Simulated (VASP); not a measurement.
# NbRu (P4/mmm) in VASP: single point with PBEsol

Aim: the single point of NbRu with PBEsol.

All numbers are computed with VASP 6.6.1; they aren't measurements. Logs are shortened: lines on timing, memory, paths and dates and some standing lists are left out, and cuts for length are marked.

### Step 1. The cell of the first run

The structure is tetragonal, space group P4/mmm (No. 123). Conventional cell: a = 3.032 Å, b = 3.032 Å, c = 3.370 Å, α = 90.00°, β = 90.00°, γ = 90.00°. Nb (site symmetry 4/mmm) has 8 Ru at 2.73 Å and 6 Nb at 3.03 to 3.37 Å within 3.6 Å. Ru (site symmetry 4/mmm) has 8 Nb at 2.73 Å and 6 Ru at 3.03 to 3.37 Å within 3.6 Å.

### Step 2. Single point, PBEsol

INCAR reads:

```
ALGO = Normal
EDIFF = 1E-7
ENCUT = 520
GGA = PS
ISIF = 2
ISMEAR = -1
LASPH = T
LCHARG = F
LREAL = F
LWAVE = F
NBANDS = 20
NELM = 60
PREC = Accurate
SIGMA = 0.1
```

KPOINTS reads:

```
k-points
0
Gamma
  12 12 10
```

POSCAR reads:

```
NbRu
1.0
    3.0317083444      0.0000000000      0.0000000000
    0.0000000000      3.0317083444      0.0000000000
    0.0000000000      0.0000000000      3.3701237908
Nb Ru
1 1
Direct
    0.0000000000      0.0000000000      0.0000000000
    0.5000000000      0.5000000000      0.5000000000
```

Potentials or basis: VASP PAW PBE potentials, release 64 (Nb_sv, Ru_pv).

Command:

```bash
> cat potpaw_PBE.64/Nb_sv/POTCAR potpaw_PBE.64/Ru_pv/POTCAR > POTCAR
> mpirun -np 1 vasp_std > vasp.out
```

OUTCAR:

```text
EDIFF = 1E-7
   ENCUT = 520
   GGA = PS
   ISIF = 2
   ISMEAR = -1
   LASPH = T
   LREAL = F
   NELM = 60
   PREC = Accurate

 ion  position               nearest neighbor table
   1  0.000  0.000  0.000-   2 2.73   2 2.73   2 2.73   2 2.73   2 2.73   2 2.73   2 2.73   2 2.73

   2  0.500  0.500  0.500-   1 2.73   1 2.73   1 2.73   1 2.73   1 2.73   1 2.73   1 2.73   1 2.73

  LATTYP: Found a simple tetragonal cell.
 ALAT       =     3.0317083444
 C/A-ratio  =     1.1116253307

  Lattice vectors:

 A1 = (   3.0317083444,   0.0000000000,   0.0000000000)
 A2 = (   0.0000000000,   3.0317083444,   0.0000000000)
 A3 = (   0.0000000000,   0.0000000000,   3.3701237908)

Analysis of symmetry for initial positions (statically):
=====================================================================
 Subroutine PRICEL returns:
 Original cell was already a primitive cell.

 Routine SETGRP: Setting up the symmetry group for a
 simple tetragonal supercell.

 Subroutine GETGRP returns: Found 16 space group operations
 (whereof 16 operations were pure point group operations)
 out of a pool of 16 trial point group operations.

The static configuration has the point symmetry D_4h.

Analysis of symmetry for dynamics (positions and initial velocities):
=====================================================================
 Subroutine PRICEL returns:
 Original cell was already a primitive cell.

 Routine SETGRP: Setting up the symmetry group for a
 simple tetragonal supercell.

 Subroutine GETGRP returns: Found 16 space group operations
 (whereof 16 operations were pure point group operations)
 out of a pool of 16 trial point group operations.

The dynamic configuration has the point symmetry D_4h.

 Subroutine INISYM returns: Found 16 space group operations
 (whereof 16 operations are pure point group operations),
 and found     1 'primitive' translations

----------------------------------------------------------------------------------------

                                     Primitive cell

  volume of cell :      30.9757

  direct lattice vectors                    reciprocal lattice vectors
     3.031708344  0.000000000  0.000000000     0.329847032  0.000000000  0.000000000
     0.000000000  3.031708344  0.000000000     0.000000000  0.329847032  0.000000000
     0.000000000  0.000000000  3.370123791     0.000000000  0.000000000  0.296725005

  length of vectors
     3.031708344  3.031708344  3.370123791     0.329847032  0.329847032  0.296725005

  position of ions in fractional coordinates (direct lattice)
     0.000000000  0.000000000  0.000000000
     0.500000000  0.500000000  0.500000000

  ion indices of the primitive-cell ions
   primitive index   ion index
                 1           1
                 2           2

----------------------------------------------------------------------------------------

 KPOINTS: k-points

Automatic generation of k-mesh.
 Grid dimensions read from file:
 generate k-points for:   12   12   10

 Generating k-lattice:

  Cartesian coordinates                     Fractional coordinates (reciprocal lattice)
     0.027487253  0.000000000  0.000000000     0.083333333  0.000000000  0.000000000
     0.000000000  0.027487253  0.000000000     0.000000000  0.083333333  0.000000000
     0.000000000  0.000000000  0.029672501     0.000000000  0.000000000  0.100000000

  Length of vectors
     0.027487253  0.027487253  0.029672501

  Shift w.r.t. Gamma in fractional coordinates (k-lattice)
     0.000000000  0.000000000  0.000000000

 Subroutine IBZKPT returns following result:
 ===========================================

 Found    168 irreducible k-points:

 Following reciprocal coordinates:
            Coordinates               Weight
  0.000000  0.000000  0.000000      1.000000
  0.083333  0.000000  0.000000      4.000000
  0.166667  0.000000  0.000000      4.000000
  0.250000  0.000000  0.000000      4.000000
  0.333333  0.000000  0.000000      4.000000
  0.416667  0.000000  0.000000      4.000000
[... 16 lines left out ...]
  0.333333  0.333333  0.000000      4.000000
  0.416667  0.333333  0.000000      8.000000
 [... further k-points ...]
   k-points           NKPTS =    168   k-points in BZ     NKDIM =    168   number of bands    NBANDS=     20
   number of dos      NEDOS =    301   number of ions     NIONS =      2
   total plane-waves  NPLWV =  16128
   dimension x,y,z NGX =    24 NGY =   24 NGZ =   28
   dimension x,y,z NGXF=    48 NGYF=   48 NGZF=   56
   ions per type =               1   1
   NGX,Y,Z   is equivalent  to a cutoff of  13.16, 13.16, 13.81 a.u.
   NGXF,Y,Z  is equivalent  to a cutoff of  26.32, 26.32, 27.62 a.u.
 SYSTEM =  unknown system
   PREC   = accura    normal or accurate (medium, high low for compatibility)
   ISTART =      0    job   : 0-new  1-cont  2-samecut
   ICHARG =      2    charge: 1-file 2-atom 10-const
   ISPIN  =      1    spin polarized calculation?
   LNONCOLLINEAR =      F non collinear calculations
   LSORBIT =      F    spin-orbit coupling
   LASPH  =      T    aspherical Exc in radial PAW
   ENCUT  =  520.0 eV  38.22 Ry    6.18 a.u.   5.64  5.64  6.27*2*pi/ulx,y,z
   NELM   =     60;   NELMIN=  2; NELMDL= -5     # of ELM steps
   EDIFF  = 0.1E-06   stopping-criterion for ELM
   LREAL  =      F    real-space projection
   EDIFFG = 0.1E-05   stopping-criterion for IOM
   NSW    =      0    number of steps for IOM
   IBRION =     -1    ionic relax: 0-MD 1-quasi-New 2-CG
   NFREE  =      0    steps in history (QN), initial steepest desc. (CG)
   ISIF   =      2    stress and relaxation
   ISYM   =      2    0-nonsym 1-usesym 2-fastsym
   POTIM  = 0.5000    time-step for ionic-motion
   TEBEG  =    0.0;   TEEND  =   0.0 temperature during run
   PSTRESS=    0.0 pullay stress
   NELECT =      27.0000    total number of electrons
   NUPDOWN=      -1.0000    fix difference up-down
   EMIN   =  10.00;   EMAX   =-10.00  energy-range for DOS
   EFERMI =   0.00;   METHOD = LEGACY
   ISMEAR =    -1;   SIGMA  =   0.10  broadening in eV -4-tet -1-fermi 0-gaus
   EFERMI_NEDOS =   21; number of points for ismear=-14 and -15
   IALGO  =     38    algorithm
   IMIX   =      4    mixing-type and parameters
     AMIX     =   0.40;   BMIX     =  1.00
     AMIX_MAG =   1.60;   BMIX_MAG =  1.00
  volume/ion in A,a.u.               =      15.49       104.52
  Fermi-wavevector in a.u.,A,eV,Ry     =   1.563829  2.955208 33.273868  2.445560
  Thomas-Fermi vector in A             =   2.666542
   LORBIT       =      0    0 simple, 1 ext, 2 COOP (PROOUT), +10 PAW based schemes
   GGA     = PS    functional components
   LHFCALC =     F    Hartree Fock is set to
   AEXX    =    0.0000 exact exchange contribution
   IVDW    =     0    specifies the selected vdW correction
   LEPSILON=     F    determine dielectric tensor
   LRPA    =     F    only Hartree local field effects (RPA)
 non-spin polarized calculation
  energy-cutoff  :      520.00
  volume of cell :       30.98
 maximum number of plane-waves:       849
 NGX is ok and might be reduce to    24
   NGX = 11   NGY = 11   NGZ = 13

 number of electron      27.0000003 magnetization

 Free energy of the ion-electron system (eV)
  ---------------------------------------------------
  ext. energy  EPLUGINS =         0.00000000
  ---------------------------------------------------
  free energy    TOTEN  =       -21.51078414 eV

  energy without entropy =      -21.43366388  energy(sigma->0) =      -21.47222401

 E-fermi :  12.6170     XC(G=0): -13.4638

 val. band max:       12.6137747072   @ k =   0.3333   0.3333   0.4000
 cond. band min:      12.6211985464   @ k =   0.2500   0.0833   0.0000
 fundamental gap:      0.0074238391
 Fermi energy:        12.6170147817

 k-point     1 :       0.0000    0.0000    0.0000
  band No.  band energies     occupation
      1     -42.6403      2.00000
      2     -30.2352      2.00000
      3     -30.1575      2.00000
      4     -30.1575      2.00000
      5     -18.6115      2.00000
      6     -18.4382      2.00000
[... 12 lines left out ...]
     19      19.6061      0.00000
     20      22.3753      0.00000

 k-point     2 :       0.0833    0.0000    0.0000
  band No.  band energies     occupation
      1     -42.6370      2.00000
      2     -30.2334      2.00000
      3     -30.1680      2.00000
      4     -30.1561      2.00000
      5     -18.6106      2.00000
      6     -18.4805      2.00000
[... 12 lines left out ...]
     19      20.4401      0.00000
     20      21.8771      0.00000

 k-point     3 :       0.1667    0.0000    0.0000
  band No.  band energies     occupation
      1     -42.6280      2.00000
      2     -30.2284      2.00000
      3     -30.1966      2.00000
      4     -30.1523      2.00000
      5     -18.6083      2.00000
      6     -18.5946      2.00000
[... 12 lines left out ...]
     19      20.7137      0.00000
     20      22.0858      0.00000

 k-point     4 :       0.2500    0.0000    0.0000
  band No.  band energies     occupation
      1     -42.6155      2.00000
      2     -30.2354      2.00000
      3     -30.2217      2.00000
      4     -30.1471      2.00000
      5     -18.7474      2.00000
      6     -18.6051      2.00000
[... 12 lines left out ...]
     19      19.4109      0.00000
     20      23.1791      0.00000

 k-point     5 :       0.3333    0.0000    0.0000
  band No.  band energies     occupation
      1     -42.6031      2.00000
      2     -30.2740      2.00000
      3     -30.2149      2.00000
      4     -30.1418      2.00000
      5     -18.8970      2.00000
      6     -18.6019      2.00000
[... 12 lines left out ...]
     19      18.3931      0.00000
     20      23.1789      0.00000
[... 353 lines left out ...]
      6     -18.6736      2.00000
[... 12 lines left out ...]
     19      18.3564      0.00000
     20      23.2220      0.00000

 k-point    22 :       0.5000    0.2500    0.0000
  band No.  band energies     occupation
      1     -42.5613      2.00000
      2     -30.3163      2.00000
      3     -30.2293      2.00000
      4     -30.1990      2.00000
      5     -18.9802      2.00000
      6     -18.6689      2.00000
[... 12 lines left out ...]
     19      17.8241      0.00000
     20      23.1769      0.00000

 k-point    23 :       0.3333    0.3333    0.0000
  band No.  band energies     occupation
      1     -42.5608      2.00000
      2     -30.2800      2.00000
      3     -30.2696      2.00000
      4     -30.1996      2.00000
      5     -18.8374      2.00000
      6     -18.8021      2.00000
[... 12 lines left out ...]
     19      19.1040      0.00000
     20      23.6279      0.00000

 k-point    24 :       0.4167    0.3333    0.0000
  band No.  band energies     occupation
      1     -42.5505      2.00000
      2     -30.3071      2.00000
      3     -30.2748      2.00000
      4     -30.1958      2.00000
      5     -18.9152      2.00000
      6     -18.8001      2.00000
[... 12 lines left out ...]
     19      18.1349      0.00000
     20      23.1995      0.00000

 [... further k-points ...]

------------------------ aborting loop because EDIFF is reached ----------------------------------------

  FORCE on cell =-STRESS in cart. coord.  units (eV):
  Direction    XX          YY          ZZ          XY          YZ          ZX
  --------------------------------------------------------------------------------------
  -------------------------------------------------------------------------------------
  Total       -0.0474318     -0.0474318     -0.0539158      0.0000000      0.0000000      0.0000000
  in kB       -2.4533484     -2.4533484     -2.7887257      0.0000000      0.0000000      0.0000000
  external PRESSURE =      -2.5651408 kB  Pullay stress =       0.0000000 kB

 VOLUME and BASIS-vectors are now :
 -----------------------------------------------------------------------------
  energy-cutoff  :      520.00
  volume of cell :       30.98
      direct lattice vectors                 reciprocal lattice vectors
     3.031708344  0.000000000  0.000000000     0.329847032  0.000000000  0.000000000
     0.000000000  3.031708344  0.000000000     0.000000000  0.329847032  0.000000000
     0.000000000  0.000000000  3.370123791     0.000000000  0.000000000  0.296725005

 POSITION                                       TOTAL-FORCE (eV/Angst)
 -----------------------------------------------------------------------------------
      0.00000      0.00000      0.00000         0.000000      0.000000      0.000000
      1.51585      1.51585      1.68506         0.000000      0.000000      0.000000
 -----------------------------------------------------------------------------------
    total drift:                                0.000000      0.000000     -0.000000

  FREE ENERGIE OF THE ION-ELECTRON SYSTEM (eV)
  ---------------------------------------------------
  free  energy   TOTEN  =       -21.5107841351 eV

  energy  without entropy=      -21.4336638752  energy(sigma->0) =      -21.47222401
```

It took 2.1 min on 1 thread of Intel Xeon 8259CL, shared host; peak memory 0.23 GiB.

What came out:

```
Free energy            : -21.5108 eV
Pressure               : -0.3 GPa
Band gap on the k mesh : zero (an odd number of electrons rules out a gap without spin polarisation)
```

Levels at points of the mesh, in eV from the Fermi level:
| k point | band 10 | band 11 | band 12 | band 13 | band 14 | band 15 | band 16 | band 17 |
| --- | --- | --- | --- | --- | --- | --- | --- | --- |
| (0.00, 0.00, 0.00) | -5.59 | -2.33 | -2.33 | -1.44 | 0.32 | 1.63 | 3.73 | 3.91 |
| (0.50, 0.00, 0.00) | -3.53 | -2.45 | -2.12 | -1.86 | -1.13 | -0.84 | 0.20 | 1.91 |
| (0.50, 0.50, 0.00) | -4.53 | -4.53 | 0.42 | 1.15 | 1.94 | 1.94 | 2.67 | 4.20 |
| (0.00, 0.00, 0.50) | -3.88 | -2.57 | -1.68 | -1.68 | -0.72 | 0.25 | 0.52 | 0.52 |
| (0.50, 0.00, 0.50) | -3.43 | -3.41 | -0.79 | 0.64 | 0.86 | 1.07 | 1.23 | 3.57 |
| (0.50, 0.50, 0.50) | -3.16 | -3.16 | -2.56 | -2.56 | -0.25 | 0.46 | 3.19 | 4.28 |

Caveat: the PAW data sets were made with another functional, which shifts forces and pressure a little.
